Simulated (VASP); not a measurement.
# InAs: relaxed cell and band gap against functional and dispersion

InAs, F-43m (no. 216), 2 atoms in the cell.

| Functional | Dispersion | Volume (Å³/atom) | Change from the starting volume (fraction) | Gap, path and mesh (eV) | Dispersion term (eV/cell) | Time (s) |
|---|---|---|---|---|---|---|
| PBE | TS-HI | 28.65 | 0.042 | 0.00 | -0.405 | 462 |
| r2SCAN | D4 | 28.21 | 0.026 | 0.13 | -0.233 | 153 |
| r2SCAN | D3(BJ) | 28.09 | 0.022 | 0.16 | -0.302 | 117 |
| TPSS | D2 | 26.75 | -0.027 | 0.09 | -1.023 | 222 |

Limits: Spin-orbit coupling is left out, and with elements this heavy it changes the gap; row 1: A zero gap at this level doesn't show that the crystal is a metal.

## Input of the first row

INCAR.step1:
```
SYSTEM = InAs
PREC = Accurate
ENCUT = 600
EDIFF = 1E-7
ISMEAR = 0
SIGMA = 0.02
LREAL = .False.
LASPH = .True.
GGA_COMPAT = .False.
ALGO = Normal
NELM = 150
ISIF = 3
LWAVE = .False.
LCHARG = .False.
GGA = PE
IVDW = 21
IBRION = 2
EDIFFG = -0.002
NSW = 60
KPAR = 2
```

INCAR.step2, as INCAR.step1 but for:
```
- NSW = 60
+ NSW = 40
```

INCAR.step3, as INCAR.step2 but for:
```
- ISIF = 3
- IBRION = 2
- EDIFFG = -0.002
- NSW = 40
+ ISIF = 2
+ NBANDS = 16
```

KPOINTS:
```
k-points
0
Gamma
  5 5 5
```

KPOINTS_OPT:
```
path GXWKGLUWLK,UX
8
line-mode
reciprocal
 0.0000000000  0.0000000000  0.0000000000  G
 0.5000000000  0.0000000000  0.5000000000  X

 0.5000000000  0.0000000000  0.5000000000  X
 0.5000000000  0.2500000000  0.7500000000  W

 0.5000000000  0.2500000000  0.7500000000  W
 0.3750000000  0.3750000000  0.7500000000  K

 0.3750000000  0.3750000000  0.7500000000  K
 0.0000000000  0.0000000000  0.0000000000  G

 0.0000000000  0.0000000000  0.0000000000  G
 0.5000000000  0.5000000000  0.5000000000  L

 0.5000000000  0.5000000000  0.5000000000  L
 0.6250000000  0.2500000000  0.6250000000  U

 0.6250000000  0.2500000000  0.6250000000  U
 0.5000000000  0.2500000000  0.7500000000  W

 0.5000000000  0.2500000000  0.7500000000  W
 0.5000000000  0.5000000000  0.5000000000  L

 0.5000000000  0.5000000000  0.5000000000  L
 0.3750000000  0.3750000000  0.7500000000  K

 0.6250000000  0.2500000000  0.6250000000  U
 0.5000000000  0.0000000000  0.5000000000  X
```

POSCAR.step1:
```
InAs
1.0
    0.0000000000      3.0180000000      3.0180000000
    3.0180000000      0.0000000000      3.0180000000
    3.0180000000      3.0180000000      0.0000000000
In As
1 1
Direct
    0.0000000000      0.0000000000      0.0000000000
    0.7500000000      0.7500000000      0.7500000000
```

Commands (each step's output is kept before the next begins):
```
cat potpaw_PBE.64/In_d/POTCAR potpaw_PBE.64/As/POTCAR > POTCAR
cp INCAR.step1 INCAR
cp POSCAR.step1 POSCAR
mpirun -np 2 vasp_std > vasp.out
cp CONTCAR POSCAR
rm WAVECAR CHG
cp INCAR.step2 INCAR
mpirun -np 2 vasp_std > vasp.out
cp CONTCAR POSCAR
rm WAVECAR CHG
cp INCAR.step3 INCAR
mpirun -np 2 vasp_std > vasp.out
```

VASP 6.6.1 took 462 s on 2 cores (Intel Xeon 6975P-C (Granite Rapids)), a shared host.
